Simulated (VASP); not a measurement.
# YCu (Pm-3m) in VASP: notebook

Runs on YCu. Level: PBEsol. Tasks: single point.

Program: VASP 6.6.1. These are calculated values, not measurements. Logs are shortened: lines on timing, memory, paths and dates and some standing lists are left out, and cuts for length are marked.

## 1. The cell of the first run

It takes space group Pm-3m (No. 221, cubic). The conventional cell has a = 3.458 Å, b = 3.458 Å, c = 3.458 Å, α = 90.00°, β = 90.00°, γ = 90.00°. Y (site symmetry m-3m) has 8 Cu at 2.99 Å and 6 Y at 3.46 Å within 3.9 Å. Cu (site symmetry m-3m) has 8 Y at 2.99 Å and 6 Cu at 3.46 Å within 3.9 Å.

## 2. Single point, PBEsol, collinear spin

Input file INCAR:

```
ALGO = Normal
EDIFF = 1E-6
ENCUT = 520
GGA = PS
ISIF = 2
ISMEAR = -1
ISPIN = 2
LASPH = True
LCHARG = True
LELF = True
LMAXMIX = 4
LORBIT = 11
LREAL = False
LVHAR = True
LWAVE = False
MAGMOM = 0.8 0.8
NBANDS = 22
NELM = 150
NUPDOWN = 1.6
PREC = Accurate
SIGMA = 0.05
```

Input file KPOINTS:

```
k-points
0
Gamma
  11 11 11
```

Input file POSCAR:

```
YCu
1.0
    3.4581153900      0.0000000000      0.0000000000
    0.0000000000      3.4581153900      0.0000000000
    0.0000000000      0.0000000000      3.4581153900
Y Cu
1 1
Direct
    0.0000000000      0.0000000000      0.0000000000
    0.5000000000      0.5000000000      0.5000000000
```

Potentials or basis: VASP PAW PBE potentials, release 64 (Y_sv, Cu).

Run with:

```sh
> cat potpaw_PBE.64/Y_sv/POTCAR potpaw_PBE.64/Cu/POTCAR > POTCAR
> mpirun -np 1 vasp_std > vasp.out
```

OUTCAR:

```text
EDIFF = 1E-6
   ENCUT = 520
   GGA = PS
   ISIF = 2
   ISMEAR = -1
   ISPIN = 2
   LASPH = True
   LORBIT = 11
   LREAL = False
   NELM = 150
   NUPDOWN = 1.6
   PREC = Accurate

 ion  position               nearest neighbor table
   1  0.000  0.000  0.000-   2 2.99   2 2.99   2 2.99   2 2.99   2 2.99   2 2.99   2 2.99   2 2.99

   2  0.500  0.500  0.500-   1 2.99   1 2.99   1 2.99   1 2.99   1 2.99   1 2.99   1 2.99   1 2.99

  LATTYP: Found a simple cubic cell.
 ALAT       =     3.4581153900

  Lattice vectors:

 A1 = (   3.4581153900,   0.0000000000,   0.0000000000)
 A2 = (   0.0000000000,   3.4581153900,   0.0000000000)
 A3 = (   0.0000000000,   0.0000000000,   3.4581153900)

Analysis of symmetry for initial positions (statically):
=====================================================================
 Subroutine PRICEL returns:
 Original cell was already a primitive cell.

 Routine SETGRP: Setting up the symmetry group for a
 simple cubic supercell.

 Subroutine GETGRP returns: Found 48 space group operations
 (whereof 48 operations were pure point group operations)
 out of a pool of 48 trial point group operations.

The static configuration has the point symmetry O_h .

Analysis of symmetry for dynamics (positions and initial velocities):
=====================================================================
 Subroutine PRICEL returns:
 Original cell was already a primitive cell.

 Routine SETGRP: Setting up the symmetry group for a
 simple cubic supercell.

 Subroutine GETGRP returns: Found 48 space group operations
 (whereof 48 operations were pure point group operations)
 out of a pool of 48 trial point group operations.

The dynamic configuration has the point symmetry O_h .

Analysis of structural, dynamic, and magnetic symmetry:
=====================================================================
 Subroutine PRICEL returns:
 Original cell was already a primitive cell.

 Routine SETGRP: Setting up the symmetry group for a
 simple cubic supercell.

 Subroutine GETGRP returns: Found 48 space group operations
 (whereof 48 operations were pure point group operations)
 out of a pool of 48 trial point group operations.

The overall configuration has the point symmetry O_h .

 Subroutine INISYM returns: Found 48 space group operations
 (whereof 48 operations are pure point group operations),
 and found     1 'primitive' translations

----------------------------------------------------------------------------------------

                                     Primitive cell

  volume of cell :      41.3541

  direct lattice vectors                    reciprocal lattice vectors
     3.458115390  0.000000000  0.000000000     0.289174850  0.000000000  0.000000000
     0.000000000  3.458115390  0.000000000     0.000000000  0.289174850  0.000000000
     0.000000000  0.000000000  3.458115390     0.000000000  0.000000000  0.289174850

  length of vectors
     3.458115390  3.458115390  3.458115390     0.289174850  0.289174850  0.289174850

  position of ions in fractional coordinates (direct lattice)
     0.000000000  0.000000000  0.000000000
     0.500000000  0.500000000  0.500000000

  ion indices of the primitive-cell ions
   primitive index   ion index
                 1           1
                 2           2

----------------------------------------------------------------------------------------

 KPOINTS: k-points

Automatic generation of k-mesh.
 Grid dimensions read from file:
 generate k-points for:   11   11   11

 Generating k-lattice:

  Cartesian coordinates                     Fractional coordinates (reciprocal lattice)
     0.026288623  0.000000000  0.000000000     0.090909091  0.000000000  0.000000000
     0.000000000  0.026288623  0.000000000     0.000000000  0.090909091  0.000000000
     0.000000000  0.000000000  0.026288623     0.000000000  0.000000000  0.090909091

  Length of vectors
     0.026288623  0.026288623  0.026288623

  Shift w.r.t. Gamma in fractional coordinates (k-lattice)
     0.000000000  0.000000000  0.000000000

 Subroutine IBZKPT returns following result:
 ===========================================

 Found     56 irreducible k-points:

 Following reciprocal coordinates:
            Coordinates               Weight
  0.000000  0.000000  0.000000      1.000000
  0.090909  0.000000  0.000000      6.000000
  0.181818  0.000000  0.000000      6.000000
  0.272727  0.000000  0.000000      6.000000
  0.363636  0.000000  0.000000      6.000000
  0.454545  0.000000  0.000000      6.000000
[... 16 lines left out ...]
  0.181818  0.090909  0.090909     24.000000
  0.272727  0.090909  0.090909     24.000000
 [... further k-points ...]
   k-points           NKPTS =     56   k-points in BZ     NKDIM =     56   number of bands    NBANDS=     22
   number of dos      NEDOS =    301   number of ions     NIONS =      2
   total plane-waves  NPLWV =  21952
   dimension x,y,z NGX =    28 NGY =   28 NGZ =   28
   dimension x,y,z NGXF=    56 NGYF=   56 NGZF=   56
   ions per type =               1   1
   NGX,Y,Z   is equivalent  to a cutoff of  13.46, 13.46, 13.46 a.u.
   NGXF,Y,Z  is equivalent  to a cutoff of  26.92, 26.92, 26.92 a.u.
 SYSTEM =  unknown system
   PREC   = accura    normal or accurate (medium, high low for compatibility)
   ISTART =      0    job   : 0-new  1-cont  2-samecut
   ICHARG =      2    charge: 1-file 2-atom 10-const
   ISPIN  =      2    spin polarized calculation?
   LNONCOLLINEAR =      F non collinear calculations
   LSORBIT =      F    spin-orbit coupling
   LASPH  =      T    aspherical Exc in radial PAW
   ENCUT  =  520.0 eV  38.22 Ry    6.18 a.u.   6.43  6.43  6.43*2*pi/ulx,y,z
   NELM   =    150;   NELMIN=  2; NELMDL= -5     # of ELM steps
   EDIFF  = 0.1E-05   stopping-criterion for ELM
   LREAL  =      F    real-space projection
   EDIFFG = 0.1E-04   stopping-criterion for IOM
   NSW    =      0    number of steps for IOM
   IBRION =     -1    ionic relax: 0-MD 1-quasi-New 2-CG
   NFREE  =      0    steps in history (QN), initial steepest desc. (CG)
   ISIF   =      2    stress and relaxation
   ISYM   =      2    0-nonsym 1-usesym 2-fastsym
   POTIM  = 0.5000    time-step for ionic-motion
   TEBEG  =    0.0;   TEEND  =   0.0 temperature during run
   PSTRESS=    0.0 pullay stress
   NELECT =      22.0000    total number of electrons
   NUPDOWN=       1.6000    fix difference up-down
   EMIN   =  10.00;   EMAX   =-10.00  energy-range for DOS
   EFERMI =   0.00;   METHOD = LEGACY
   ISMEAR =    -1;   SIGMA  =   0.05  broadening in eV -4-tet -1-fermi 0-gaus
   EFERMI_NEDOS =   21; number of points for ismear=-14 and -15
   IALGO  =     38    algorithm
   IMIX   =      4    mixing-type and parameters
     AMIX     =   0.40;   BMIX     =  1.00
     AMIX_MAG =   1.60;   BMIX_MAG =  1.00
  volume/ion in A,a.u.               =      20.68       139.54
  Fermi-wavevector in a.u.,A,eV,Ry     =   1.326507  2.506735 23.941098  1.759621
  Thomas-Fermi vector in A             =   2.455889
   LORBIT       =     11    0 simple, 1 ext, 2 COOP (PROOUT), +10 PAW based schemes
   GGA     = PS    functional components
   LHFCALC =     F    Hartree Fock is set to
   AEXX    =    0.0000 exact exchange contribution
   IVDW    =     0    specifies the selected vdW correction
   LEPSILON=     F    determine dielectric tensor
   LRPA    =     F    only Hartree local field effects (RPA)
 spin polarized calculation
  energy-cutoff  :      520.00
  volume of cell :       41.35
 maximum number of plane-waves:      1141
 NGX is ok and might be reduce to    28
   NGX = 13   NGY = 13   NGZ = 13

 number of electron      22.0000018 magnetization       1.6000001

 Free energy of the ion-electron system (eV)
  ---------------------------------------------------
  ext. energy  EPLUGINS =         0.00000000
  ---------------------------------------------------
  free energy    TOTEN  =       -11.05005788 eV

  energy without entropy =      -11.03625676  energy(sigma->0) =      -11.04315732

 E-fermi :   3.8975     XC(G=0): -10.7995

 val. band max:        5.0518854270   @ k =   0.3636   0.1818   0.1818
 cond. band min:       3.9485467111   @ k =   0.4545   0.3636   0.3636
 fundamental gap:     -1.1033387159
 Fermi energy:         5.0673007518

 spin component 1

 k-point     1 :       0.0000    0.0000    0.0000
  band No.  band energies     occupation
      1     -37.7947      1.00000
      2     -17.6723      1.00000
      3     -17.6723      1.00000
      4     -17.6723      1.00000
      5      -2.2682      1.00000
      6       0.8300      1.00000
[... 14 lines left out ...]
     21      18.0108      0.00000
     22      19.0688      0.00000

 k-point     2 :       0.0909    0.0000    0.0000
  band No.  band energies     occupation
      1     -37.7917      1.00000
      2     -17.7132      1.00000
      3     -17.6690      1.00000
      4     -17.6690      1.00000
      5      -2.1283      1.00000
      6       0.8615      1.00000
[... 14 lines left out ...]
     21      18.3469      0.00000
     22      19.2788      0.00000

 k-point     3 :       0.1818    0.0000    0.0000
  band No.  band energies     occupation
      1     -37.7837      1.00000
      2     -17.8210      1.00000
      3     -17.6601      1.00000
      4     -17.6601      1.00000
      5      -1.7244      1.00000
      6       0.9486      1.00000
[... 14 lines left out ...]
     21      19.6747      0.00000
     22      19.7672      0.00000
[... 476 lines left out ...]
 k-point    23 :       0.1818    0.0909    0.0909
  band No.  band energies     occupation
      1     -37.7778      1.00000
      2     -17.8130      1.00000
      3     -17.6987      1.00000
      4     -17.6935      1.00000
      5      -1.4705      1.00000
      6       1.0128      1.00000
[... 14 lines left out ...]
     21      18.7325      0.00000
     22      19.8154      0.00000

 k-point    24 :       0.2727    0.0909    0.0909
  band No.  band energies     occupation
      1     -37.7673      1.00000
      2     -17.9487      1.00000
      3     -17.6858      1.00000
      4     -17.6814      1.00000
      5      -0.8764      1.00000
      6       1.1133      1.00000
[... 14 lines left out ...]
     21      18.7396      0.00000
     22      20.0406      0.00000

 [... further k-points ...]

 spin component 2

 k-point     1 :       0.0000    0.0000    0.0000
  band No.  band energies     occupation
      1     -37.4815      1.00000
      2     -17.2956      1.00000
      3     -17.2956      1.00000
      4     -17.2956      1.00000
      5      -1.4522      1.00000
      6       1.2224      1.00000
[... 14 lines left out ...]
     21      18.7361      0.00000
     22      20.0966      0.00000

 k-point     2 :       0.0909    0.0000    0.0000
  band No.  band energies     occupation
      1     -37.4787      1.00000
      2     -17.3330      1.00000
      3     -17.2924      1.00000
      4     -17.2924      1.00000
      5      -1.3147      1.00000
      6       1.2467      1.00000
[... 14 lines left out ...]
     21      19.0780      0.00000
     22      20.2923      0.00000

 k-point     3 :       0.1818    0.0000    0.0000
  band No.  band energies     occupation
      1     -37.4712      1.00000
      2     -17.4320      1.00000
      3     -17.2841      1.00000
      4     -17.2841      1.00000
      5      -0.9169      1.00000
      6       1.3131      1.00000
[... 14 lines left out ...]
     21      20.4184      0.00000
     22      20.7174      0.00000
[... 476 lines left out ...]
 k-point    23 :       0.1818    0.0909    0.0909
  band No.  band energies     occupation
      1     -37.4658      1.00000
      2     -17.4245      1.00000
      3     -17.3194      1.00000
      4     -17.3147      1.00000
      5      -0.6707      1.00000
      6       1.3687      1.00000
[... 14 lines left out ...]
     21      19.5610      0.00000
     22      20.8059      0.00000

 k-point    24 :       0.2727    0.0909    0.0909
  band No.  band energies     occupation
      1     -37.4560      1.00000
      2     -17.5494      1.00000
      3     -17.3073      1.00000
      4     -17.3033      1.00000
      5      -0.0904      1.00000
      6       1.4432      1.00000
[... 14 lines left out ...]
     21      19.5680      0.00000
     22      20.8469      0.00000

 [... further k-points ...]
[... 5 lines left out ...]
  --------------------------------------------------------------------------------------
  -------------------------------------------------------------------------------------
  Total       -0.1628245     -0.1628245     -0.1628245      0.0000000      0.0000000      0.0000000
  in kB       -6.3082930     -6.3082930     -6.3082930      0.0000000      0.0000000      0.0000000
  external PRESSURE =      -6.3082930 kB  Pullay stress =       0.0000000 kB

 VOLUME and BASIS-vectors are now :
 -----------------------------------------------------------------------------
  energy-cutoff  :      520.00
  volume of cell :       41.35
      direct lattice vectors                 reciprocal lattice vectors
     3.458115390  0.000000000  0.000000000     0.289174850  0.000000000  0.000000000
     0.000000000  3.458115390  0.000000000     0.000000000  0.289174850  0.000000000
     0.000000000  0.000000000  3.458115390     0.000000000  0.000000000  0.289174850

 POSITION                                       TOTAL-FORCE (eV/Angst)
 -----------------------------------------------------------------------------------
      0.00000      0.00000      0.00000         0.000000      0.000000      0.000000
      1.72906      1.72906      1.72906         0.000000      0.000000      0.000000
 -----------------------------------------------------------------------------------
    total drift:                                0.000000      0.000000      0.000000

  FREE ENERGIE OF THE ION-ELECTRON SYSTEM (eV)
  ---------------------------------------------------
  free  energy   TOTEN  =       -11.0500578828 eV

  energy  without entropy=      -11.0362567602  energy(sigma->0) =      -11.04315732

 total charge

# of ion       s       p       d       f       tot
--------------------------------------------------
    1        2.229   6.332   1.045   0.026   9.632
    2        0.536   0.263   9.141   0.000   9.940
--------------------------------------------------
tot          2.765   6.595  10.187   0.026  19.572

 magnetization (x)

# of ion       s       p       d       f       tot
--------------------------------------------------
    1        0.045   0.186   0.565   0.008   0.803
    2        0.006   0.146   0.094   0.000   0.246
--------------------------------------------------
tot          0.050   0.331   0.659   0.008   1.048
```

Run time: 58 s. Hardware: 1 thread of Intel Xeon 6975P-C (Granite Rapids), shared host; peak memory 0.24 GiB.

What came out:

```
Free energy                                           : -11.0501 eV
Pressure                                              : -0.6 GPa
Net moment                                            : 1.60 μB per cell
Site moments                                          : Y +0.80; Cu +0.25 μB
Valence electrons inside the program's atomic spheres : Y 9.63; Cu 9.94
```

Caveat: the PAW data sets were made with another functional, which shifts forces and pressure a little; the total moment is fixed, so each spin has its own Fermi level.

## 3. Single point, PBEsol, collinear spin

Input file INCAR:

```
ALGO = Normal
EDIFF = 1E-7
ENCUT = 520
GGA = PS
ISIF = 2
ISMEAR = -1
ISPIN = 2
LASPH = True
LCHARG = True
LELF = True
LMAXMIX = 4
LORBIT = 11
LREAL = False
LVHAR = True
LWAVE = False
MAGMOM = 1.2 1.2
NBANDS = 22
NELM = 150
NUPDOWN = 2.4
PREC = Accurate
SIGMA = 0.05
```

KPOINTS is that of step 2.

POSCAR is that of step 2.

Potentials or basis: VASP PAW PBE potentials, release 64 (Y_sv, Cu).

Run with:

```sh
> cat potpaw_PBE.64/Y_sv/POTCAR potpaw_PBE.64/Cu/POTCAR > POTCAR
> mpirun -np 1 vasp_std > vasp.out
```

Run time: 64 s. Hardware: 1 thread of Intel Xeon 6975P-C (Granite Rapids), shared host; peak memory 0.24 GiB.

The run converged. Its results:

```yaml
Free_energy: -10.1619 eV
Pressure: 2.4 GPa
Net_moment: 2.40 μB per cell
Site_moments: Y +1.16; Cu +0.41 μB
Valence_electrons_inside_the_program's_atomic_spheres: Y 9.70; Cu 9.91
```

Caveat: the PAW data sets were made with another functional, which shifts forces and pressure a little; the total moment is fixed, so each spin has its own Fermi level.
